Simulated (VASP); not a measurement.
# ZrTiB4 (P6/mmm) in VASP: notebook

Runs on ZrTiB4. Level: PBEsol+D3(BJ). Tasks: single point, relaxation of cell and atoms.

Program: VASP 6.6.1. These are calculated values, not measurements. Logs are shortened: lines on timing, memory, paths and dates and some standing lists are left out, and cuts for length are marked.

## (1) The cell of the first run

Symmetry: P6/mmm, No. 191, hexagonal system. Conventional cell: a = 3.063 Å, b = 3.063 Å, c = 6.631 Å, α = 90.00°, β = 90.00°, γ = 120.00°. Within 3.3 Å of Zr (site symmetry 6/mmm) lie 12 B at 2.50 Å and 6 Zr at 3.06 Å. Within 3.1 Å of Ti (site symmetry 6/mmm) lie 12 B at 2.35 Å and 6 Ti at 3.06 Å. Within 2.3 Å of B (site symmetry 3m) lie 3 B at 1.77 Å.

## (2) Single point, PBEsol+D3(BJ)

INCAR

```
SYSTEM = ZrTiB4
  PREC = Accurate
  ENCUT = 520
  EDIFF = 1E-7
  ISMEAR = 1
  SIGMA = 0.15
  LREAL = .False.
  LASPH = .True.
  NELM = 100
  ALGO = Normal
  ISIF = 2
  LWAVE = .False.
  LCHARG = .False.
  GGA = PS
  IVDW = 12
  NBANDS = 27
```

KPOINTS

```
regular mesh
0
Gamma
  9 9 4
  0 0 0
```

POSCAR

```
ZrTiB4
1.0
    3.0634988148      0.0000000029      0.0000000000
   -1.5317494099      2.6530677967      0.0000000000
    0.0000000000      0.0000000000      6.6312598784
Zr Ti B
1 1 4
Direct
    0.0000000000      0.0000000000      0.5000000000
    0.0000000000      0.0000000000      0.0000000000
    0.3333333333      0.6666666667      0.7664449017
    0.3333333333      0.6666666667      0.2335550983
    0.6666666667      0.3333333333      0.7664449017
    0.6666666667      0.3333333333      0.2335550983
```

Potentials or basis: VASP PAW PBE potentials, release 64 (Zr_sv, Ti_sv, B).

Launch:

```bash
$ cat potpaw_PBE.64/Zr_sv/POTCAR potpaw_PBE.64/Ti_sv/POTCAR potpaw_PBE.64/B/POTCAR > POTCAR
$ mpirun -np 1 vasp_std > vasp.out
```

OUTCAR:

```text
SYSTEM = ZrTiB4
   PREC = Accurate
   ENCUT = 520
   EDIFF = 1E-7
   ISMEAR = 1
   LREAL = .False.
   LASPH = .True.
   NELM = 100
   ISIF = 2
   GGA = PS
   IVDW = 12
 IVDW          = 12

 ion  position               nearest neighbor table
   1  0.000  0.000  0.500-   3 2.50   4 2.50   5 2.50   6 2.50   5 2.50   6 2.50   3 2.50   4 2.50
                             5 2.50   6 2.50   3 2.50   4 2.50   2 3.32   2 3.32
   2  0.000  0.000  0.000-   3 2.35   4 2.35   5 2.35   6 2.35   5 2.35   6 2.35   3 2.35   4 2.35
                             5 2.35   6 2.35   3 2.35   4 2.35   1 3.32   1 3.32
   3  0.333  0.667  0.766-   5 1.77   5 1.77   5 1.77   2 2.35   2 2.35   2 2.35   1 2.50   1 2.50
                             1 2.50
   4  0.333  0.667  0.234-   6 1.77   6 1.77   6 1.77   2 2.35   2 2.35   2 2.35   1 2.50   1 2.50
                             1 2.50
   5  0.667  0.333  0.766-   3 1.77   3 1.77   3 1.77   2 2.35   2 2.35   2 2.35   1 2.50   1 2.50
                             1 2.50
   6  0.667  0.333  0.234-   4 1.77   4 1.77   4 1.77   2 2.35   2 2.35   2 2.35   1 2.50   1 2.50
                             1 2.50

  LATTYP: Found a hexagonal cell.
 ALAT       =     3.0634988148
 C/A-ratio  =     2.1646033765

  Lattice vectors:

 A1 = (   3.0634988148,   0.0000000029,   0.0000000000)
 A2 = (  -1.5317494099,   2.6530677967,   0.0000000000)
 A3 = (   0.0000000000,   0.0000000000,   6.6312598784)

Analysis of symmetry for initial positions (statically):
=====================================================================
 Subroutine PRICEL returns:
 Original cell was already a primitive cell.

 Routine SETGRP: Setting up the symmetry group for a
 hexagonal supercell.

 Subroutine GETGRP returns: Found 24 space group operations
 (whereof 24 operations were pure point group operations)
 out of a pool of 24 trial point group operations.

The static configuration has the point symmetry D_6h.

Analysis of symmetry for dynamics (positions and initial velocities):
=====================================================================
 Subroutine PRICEL returns:
 Original cell was already a primitive cell.

 Routine SETGRP: Setting up the symmetry group for a
 hexagonal supercell.

 Subroutine GETGRP returns: Found 24 space group operations
 (whereof 24 operations were pure point group operations)
 out of a pool of 24 trial point group operations.

The dynamic configuration has the point symmetry D_6h.

 Subroutine INISYM returns: Found 24 space group operations
 (whereof 24 operations are pure point group operations),
 and found     1 'primitive' translations

----------------------------------------------------------------------------------------

                                     Primitive cell

  volume of cell :      53.8967

  direct lattice vectors                    reciprocal lattice vectors
     3.063498815  0.000000003  0.000000000     0.326424151  0.188461072  0.000000000
    -1.531749410  2.653067797  0.000000000    -0.000000000  0.376922143  0.000000000
     0.000000000  0.000000000  6.631259878     0.000000000  0.000000000  0.150800906

  length of vectors
     3.063498815  3.063498815  6.631259878     0.376922143  0.376922143  0.150800906

  position of ions in fractional coordinates (direct lattice)
     0.000000000  0.000000000  0.500000000
     0.000000000  0.000000000  0.000000000
     0.333333333  0.666666667  0.766444902
     0.333333333  0.666666667  0.233555098
     0.666666667  0.333333333  0.766444902
     0.666666667  0.333333333  0.233555098

  ion indices of the primitive-cell ions
   primitive index   ion index
                 1           1
                 2           2
                 3           3
                 4           4
                 5           5
                 6           6

----------------------------------------------------------------------------------------

 KPOINTS: regular mesh

Automatic generation of k-mesh.
 Grid dimensions read from file:
 generate k-points for:    9    9    4

 Generating k-lattice:

  Cartesian coordinates                     Fractional coordinates (reciprocal lattice)
     0.036269350  0.020940119  0.000000000     0.111111111 -0.000000000  0.000000000
    -0.000000000  0.041880238  0.000000000    -0.000000000  0.111111111  0.000000000
     0.000000000  0.000000000  0.037700227     0.000000000  0.000000000  0.250000000

  Length of vectors
     0.041880238  0.041880238  0.037700227

  Shift w.r.t. Gamma in fractional coordinates (k-lattice)
     0.000000000  0.000000000  0.000000000

 Subroutine IBZKPT returns following result:
 ===========================================

 Found     36 irreducible k-points:

 Following reciprocal coordinates:
            Coordinates               Weight
  0.000000  0.000000  0.000000      1.000000
  0.111111  0.000000  0.000000      6.000000
  0.222222  0.000000  0.000000      6.000000
  0.333333  0.000000  0.000000      6.000000
  0.444444  0.000000  0.000000      6.000000
  0.111111  0.111111  0.000000      6.000000
[... 16 lines left out ...]
  0.333333  0.222222  0.250000     24.000000
  0.333333  0.333333  0.250000      4.000000
 [... further k-points ...]
   k-points           NKPTS =     36   k-points in BZ     NKDIM =     36   number of bands    NBANDS=     27
   number of dos      NEDOS =    301   number of ions     NIONS =      6
   total plane-waves  NPLWV =  28800
   dimension x,y,z NGX =    24 NGY =   24 NGZ =   50
   dimension x,y,z NGXF=    48 NGYF=   48 NGZF=  100
   ions per type =               1   1   4
   NGX,Y,Z   is equivalent  to a cutoff of  13.02, 13.02, 12.54 a.u.
   NGXF,Y,Z  is equivalent  to a cutoff of  26.05, 26.05, 25.07 a.u.
 SYSTEM =  ZrTiB4
   PREC   = accura    normal or accurate (medium, high low for compatibility)
   ISTART =      0    job   : 0-new  1-cont  2-samecut
   ICHARG =      2    charge: 1-file 2-atom 10-const
   ISPIN  =      1    spin polarized calculation?
   LNONCOLLINEAR =      F non collinear calculations
   LSORBIT =      F    spin-orbit coupling
   LASPH  =      T    aspherical Exc in radial PAW
   ENCUT  =  520.0 eV  38.22 Ry    6.18 a.u.   5.70  5.70 12.33*2*pi/ulx,y,z
   NELM   =    100;   NELMIN=  2; NELMDL= -5     # of ELM steps
   EDIFF  = 0.1E-06   stopping-criterion for ELM
   LREAL  =      F    real-space projection
   EDIFFG = 0.1E-05   stopping-criterion for IOM
   NSW    =      0    number of steps for IOM
   IBRION =     -1    ionic relax: 0-MD 1-quasi-New 2-CG
   NFREE  =      0    steps in history (QN), initial steepest desc. (CG)
   ISIF   =      2    stress and relaxation
   ISYM   =      2    0-nonsym 1-usesym 2-fastsym
   POTIM  = 0.5000    time-step for ionic-motion
   TEBEG  =    0.0;   TEEND  =   0.0 temperature during run
   PSTRESS=    0.0 pullay stress
   NELECT =      36.0000    total number of electrons
   NUPDOWN=      -1.0000    fix difference up-down
   EMIN   =  10.00;   EMAX   =-10.00  energy-range for DOS
   EFERMI =   0.00;   METHOD = LEGACY
   ISMEAR =     1;   SIGMA  =   0.15  broadening in eV -4-tet -1-fermi 0-gaus
   EFERMI_NEDOS =   21; number of points for ismear=-14 and -15
   IALGO  =     38    algorithm
   IMIX   =      4    mixing-type and parameters
     AMIX     =   0.40;   BMIX     =  1.00
     AMIX_MAG =   1.60;   BMIX_MAG =  1.00
  volume/ion in A,a.u.               =       8.98        60.62
  Fermi-wavevector in a.u.,A,eV,Ry     =   1.431051  2.704293 27.863446  2.047906
  Thomas-Fermi vector in A             =   2.550829
   LORBIT       =      0    0 simple, 1 ext, 2 COOP (PROOUT), +10 PAW based schemes
   GGA     = PS    functional components
   LHFCALC =     F    Hartree Fock is set to
   AEXX    =    0.0000 exact exchange contribution
   IVDW    =    12    specifies the selected vdW correction
   LEPSILON=     F    determine dielectric tensor
   LRPA    =     F    only Hartree local field effects (RPA)
 non-spin polarized calculation
 Methfessel and Paxton  Order N= 1 SIGMA  =   0.15
  energy-cutoff  :      520.00
  volume of cell :       53.90
 maximum number of plane-waves:      1466
 NGX is ok and might be reduce to    24
   NGX = 11   NGY = 11   NGZ = 25

 number of electron      35.9999995 magnetization

 Free energy of the ion-electron system (eV)
  ---------------------------------------------------
  ext. energy  EPLUGINS =         0.00000000
  ---------------------------------------------------
  free energy    TOTEN  =       -52.03863715 eV

  energy without entropy =      -52.03827005  energy(sigma->0) =      -52.03851478

 E-fermi :  10.6714     XC(G=0): -12.9110

 val. band max:       10.6478965457   @ k =   0.1111   0.1111   0.5000
 cond. band min:      10.7034287985   @ k =   0.1111   0.1111   0.5000
 fundamental gap:      0.0555322528
 Fermi energy:        10.6713993411

 k-point     1 :       0.0000    0.0000    0.0000
  band No.  band energies     occupation
      1     -45.9608      2.00000
      2     -37.5605      2.00000
      3     -22.5299      2.00000
      4     -22.1376      2.00000
      5     -22.1376      2.00000
      6     -16.0890      2.00000
[... 19 lines left out ...]
     26      14.8744      0.00000
     27      16.3438      0.00000

 k-point     2 :       0.1111    0.0000    0.0000
  band No.  band energies     occupation
      1     -45.9550      2.00000
      2     -37.5403      2.00000
      3     -22.5207      2.00000
      4     -22.1829      2.00000
      5     -22.1477      2.00000
      6     -16.0551      2.00000
[... 19 lines left out ...]
     26      14.1773      0.00000
     27      17.0472      0.00000

 k-point     3 :       0.2222    0.0000    0.0000
  band No.  band energies     occupation
      1     -45.9403      2.00000
      2     -37.4886      2.00000
      3     -22.4973      2.00000
      4     -22.2964      2.00000
      5     -22.1734      2.00000
      6     -15.9679      2.00000
[... 19 lines left out ...]
     26      14.8849      0.00000
     27      17.7186      0.00000

 k-point     4 :       0.3333    0.0000    0.0000
  band No.  band energies     occupation
      1     -45.9235      2.00000
      2     -37.4290      2.00000
      3     -22.4706      2.00000
      4     -22.4231      2.00000
      5     -22.2025      2.00000
      6     -16.0491      2.00000
[... 19 lines left out ...]
     26      15.9231      0.00000
     27      17.3731      0.00000

 k-point     5 :       0.4444    0.0000    0.0000
  band No.  band energies     occupation
      1     -45.9125      2.00000
      2     -37.3896      2.00000
      3     -22.5045      2.00000
      4     -22.4531      2.00000
      5     -22.2213      2.00000
      6     -16.3091      2.00000
[... 19 lines left out ...]
     26      16.4543      0.00000
     27      16.6149      0.00000

 k-point     6 :       0.1111    0.1111    0.0000
  band No.  band energies     occupation
      1     -45.9447      2.00000
      2     -37.5043      2.00000
      3     -22.5044      2.00000
      4     -22.2582      2.00000
      5     -22.1698      2.00000
      6     -15.9945      2.00000
[... 444 lines left out ...]
      1     -45.9096      2.00000
      2     -37.3792      2.00000
      3     -22.5009      2.00000
      4     -22.4476      2.00000
      5     -22.2524      2.00000
      6     -16.2975      2.00000
[... 19 lines left out ...]
     26      16.5710      0.00000
     27      17.6021      0.00000

 k-point    22 :       0.2222    0.2222    0.2500
  band No.  band energies     occupation
      1     -45.9161      2.00000
      2     -37.4026      2.00000
      3     -22.4580      2.00000
      4     -22.4289      2.00000
      5     -22.2659      2.00000
      6     -16.0653      2.00000
[... 19 lines left out ...]
     26      17.3512      0.00000
     27      17.3556      0.00000

 k-point    23 :       0.3333    0.2222    0.2500
  band No.  band energies     occupation
      1     -45.9077      2.00000
      2     -37.3724      2.00000
      3     -22.4569      2.00000
      4     -22.4446      2.00000
      5     -22.3155      2.00000
      6     -16.1556      2.00000
[... 19 lines left out ...]
     26      17.1704      0.00000
     27      17.6060      0.00000

 k-point    24 :       0.3333    0.3333    0.2500
  band No.  band energies     occupation
      1     -45.9048      2.00000
      2     -37.3619      2.00000
      3     -22.4400      2.00000
      4     -22.3999      2.00000
      5     -22.3999      2.00000
      6     -15.9694      2.00000
[... 19 lines left out ...]
     26      16.8274      0.00000
     27      18.4545      0.00000

 [... further k-points ...]

------------------------ aborting loop because EDIFF is reached ----------------------------------------

 Edisp (eV)   -2.30135

 E8    (eV) :    -1.5107

  FORCE on cell =-STRESS in cart. coord.  units (eV):
  Direction    XX          YY          ZZ          XY          YZ          ZX
  --------------------------------------------------------------------------------------
  -------------------------------------------------------------------------------------
  Total       0.13646     0.13646     0.11069     0.00000     0.00000     0.00000
  in kB       4.05662     4.05662     3.29055     0.00000     0.00000     0.00000
  external pressure =        3.80 kB  Pullay stress =        0.00 kB

 VOLUME and BASIS-vectors are now :
 -----------------------------------------------------------------------------
  energy-cutoff  :      520.00
  volume of cell :       53.90
      direct lattice vectors                 reciprocal lattice vectors
     3.063498815  0.000000003  0.000000000     0.326424151  0.188461072  0.000000000
    -1.531749410  2.653067797  0.000000000    -0.000000000  0.376922143  0.000000000
     0.000000000  0.000000000  6.631259878     0.000000000  0.000000000  0.150800906

 POSITION                                       TOTAL-FORCE (eV/Angst)
 -----------------------------------------------------------------------------------
      0.00000      0.00000      3.31563        -0.000000     -0.000000     -0.000000
      0.00000      0.00000      0.00000        -0.000000     -0.000000     -0.000000
     -0.00000      1.76871      5.08250        -0.000000     -0.000000      0.003246
     -0.00000      1.76871      1.54876        -0.000000     -0.000000     -0.003246
      1.53175      0.88436      5.08250         0.000000      0.000000      0.003246
      1.53175      0.88436      1.54876         0.000000      0.000000     -0.003246
 -----------------------------------------------------------------------------------
    total drift:                               -0.000000      0.000000      0.000000

  FREE ENERGIE OF THE ION-ELECTRON SYSTEM (eV)
  ---------------------------------------------------
  free  energy   TOTEN  =       -54.3399904460 eV

  energy  without entropy=      -54.3396233508  energy(sigma->0) =      -54.33986808
```

It took 48 s on 1 thread of Intel Xeon 6975P-C, shared host; peak memory 0.22 GiB.

What came out:

| Quantity | Value |
| --- | --- |
| Free energy | -54.3400 eV |
| Pressure | 0.4 GPa |
| Largest force | 0.003 eV/Å |
| Band gap on the k mesh | zero (band 18 reaches 11.07 eV, above the bottom of band 19 at 10.59 eV) |
| Dispersion energy per atom | -0.384 eV |

Forces on the atoms (eV/Å):
```
Zr   0.000  0.000  0.000
Ti   0.000  0.000  0.000
B    0.000  0.000  0.003
B    0.000  0.000 -0.003
B    0.000  0.000  0.003
B    0.000  0.000 -0.003
```

Levels at points of the mesh, in eV from the Fermi level:
```csv
k point,band 15,band 16,band 17,band 18,band 19,band 20,band 21,band 22
"(0.00, 0.00, 0.00)",-2.13,-0.73,-0.73,-0.08,-0.08,0.67,0.67,1.90
"(0.00, 0.00, 0.50)",-1.87,-1.87,0.17,0.40,0.40,0.47,1.67,1.67
```

Caveat: the PAW data sets were made with another functional, which shifts forces and pressure a little; pairwise dispersion overbinds metals, which lowers pressure and volume.

## (3) Relaxation of cell and atoms, PBEsol+D3(BJ)

This run uses another cell than the first one, of 9.41 Å³/atom, 1.047 times its volume.

INCAR

```
SYSTEM = ZrTiB4
PREC = Accurate ; ENCUT = 600
EDIFF = 1E-7 ; ISMEAR = 1
SIGMA = 0.15 ; LREAL = .False.
LASPH = .True. ; NELM = 100
ALGO = Normal ; ISIF = 3
LWAVE = .False. ; LCHARG = .False.
GGA = PS ; IVDW = 12
IBRION = 2 ; NSW = 80
EDIFFG = -0.01
```

KPOINTS is that of step 2.

POSCAR

```
ZrTiB4
1.0
    3.0971246900      0.0000000000      0.0000000000
   -1.5485623500      2.6821886600      0.0000000000
    0.0000000000      0.0000000000      6.7945002500
Zr Ti B
1 1 4
Direct
    0.0000000000      0.0000000000      0.5000000000
    0.0000000000      0.0000000000      0.0000000000
    0.3333333333      0.6666666667      0.7664294100
    0.3333333333      0.6666666667      0.2335705900
    0.6666666667      0.3333333333      0.7664294100
    0.6666666667      0.3333333333      0.2335705900
```

Potentials or basis: VASP PAW PBE potentials, release 64 (Zr_sv, Ti_sv, B).

Launch:

```bash
$ cat potpaw_PBE.64/Zr_sv/POTCAR potpaw_PBE.64/Ti_sv/POTCAR potpaw_PBE.64/B/POTCAR > POTCAR
$ mpirun -np 1 vasp_std > vasp.out
```

Wall time 6.1 min (1 thread of Intel Xeon 6975P-C, shared host); peak memory 0.26 GiB.

Results (log left out):

| Quantity | Value |
| --- | --- |
| Free energy | -54.3459 eV |
| Relaxed volume | 8.99 Å³/atom |
| Relaxed cell | a = 3.065 Å, b = 3.065 Å, c = 6.634 Å, α = 90.00°, β = 90.00°, γ = 120.00° |
| Space group after relaxing (to 0.05 Å) | P6/mmm (No. 191) |
| Energy gained by relaxing | 15.2 meV/atom |
| Ionic steps | 8 |
| Pressure after relaxing | 0.0 GPa |
| Band gap on the k mesh | zero (band 18 reaches 11.05 eV, above the bottom of band 19 at 10.57 eV) |
| Dispersion energy per atom | -0.383 eV |

Step by step:
```
step  energy change (eV)  largest force (eV/Å)  pressure (GPa)  volume (Å³)
   1              0.0000                0.0215          -10.79        56.44
   2              0.0213                0.0615           14.47        51.42
   3             -0.0877                0.0128            0.10        54.00
   4             -0.0877                0.0136            0.33        53.95
   5             -0.0912                0.0030            0.19        53.93
   6             -0.0913                0.0019            0.18        53.93
   7             -0.0913                0.0001           -0.18        54.01
   8             -0.0913                0.0009            0.01        53.97
```

Final structure:
```cif
data_structure
_symmetry_space_group_name_H-M 'P 1'
_symmetry_Int_Tables_number 1
_cell_length_a 3.0649
_cell_length_b 3.0649
_cell_length_c 6.6338
_cell_angle_alpha 90.000
_cell_angle_beta 90.000
_cell_angle_gamma 120.000
_cell_volume 53.97
loop_
_atom_site_label
_atom_site_type_symbol
_atom_site_fract_x
_atom_site_fract_y
_atom_site_fract_z
_atom_site_occupancy
Zr1 Zr 0.00000 0.00000 0.50000 1
Ti1 Ti 0.00000 0.00000 0.00000 1
B1 B 0.33333 0.66667 0.76646 1
B2 B 0.33333 0.66667 0.23354 1
B3 B 0.66667 0.33333 0.76646 1
B4 B 0.66667 0.33333 0.23354 1
```

Levels at points of the mesh, in eV from the Fermi level:
```
           k point  band 15  band 16  band 17  band 18  band 19  band 20  band 21  band 22
(0.00, 0.00, 0.00)    -2.13    -0.73    -0.73    -0.08    -0.08     0.67     0.67     1.90
(0.00, 0.00, 0.50)    -1.87    -1.87     0.17     0.39     0.39     0.47     1.67     1.67
```

Caveat: the PAW data sets were made with another functional, which shifts forces and pressure a little; pairwise dispersion overbinds metals, which lowers pressure and volume.
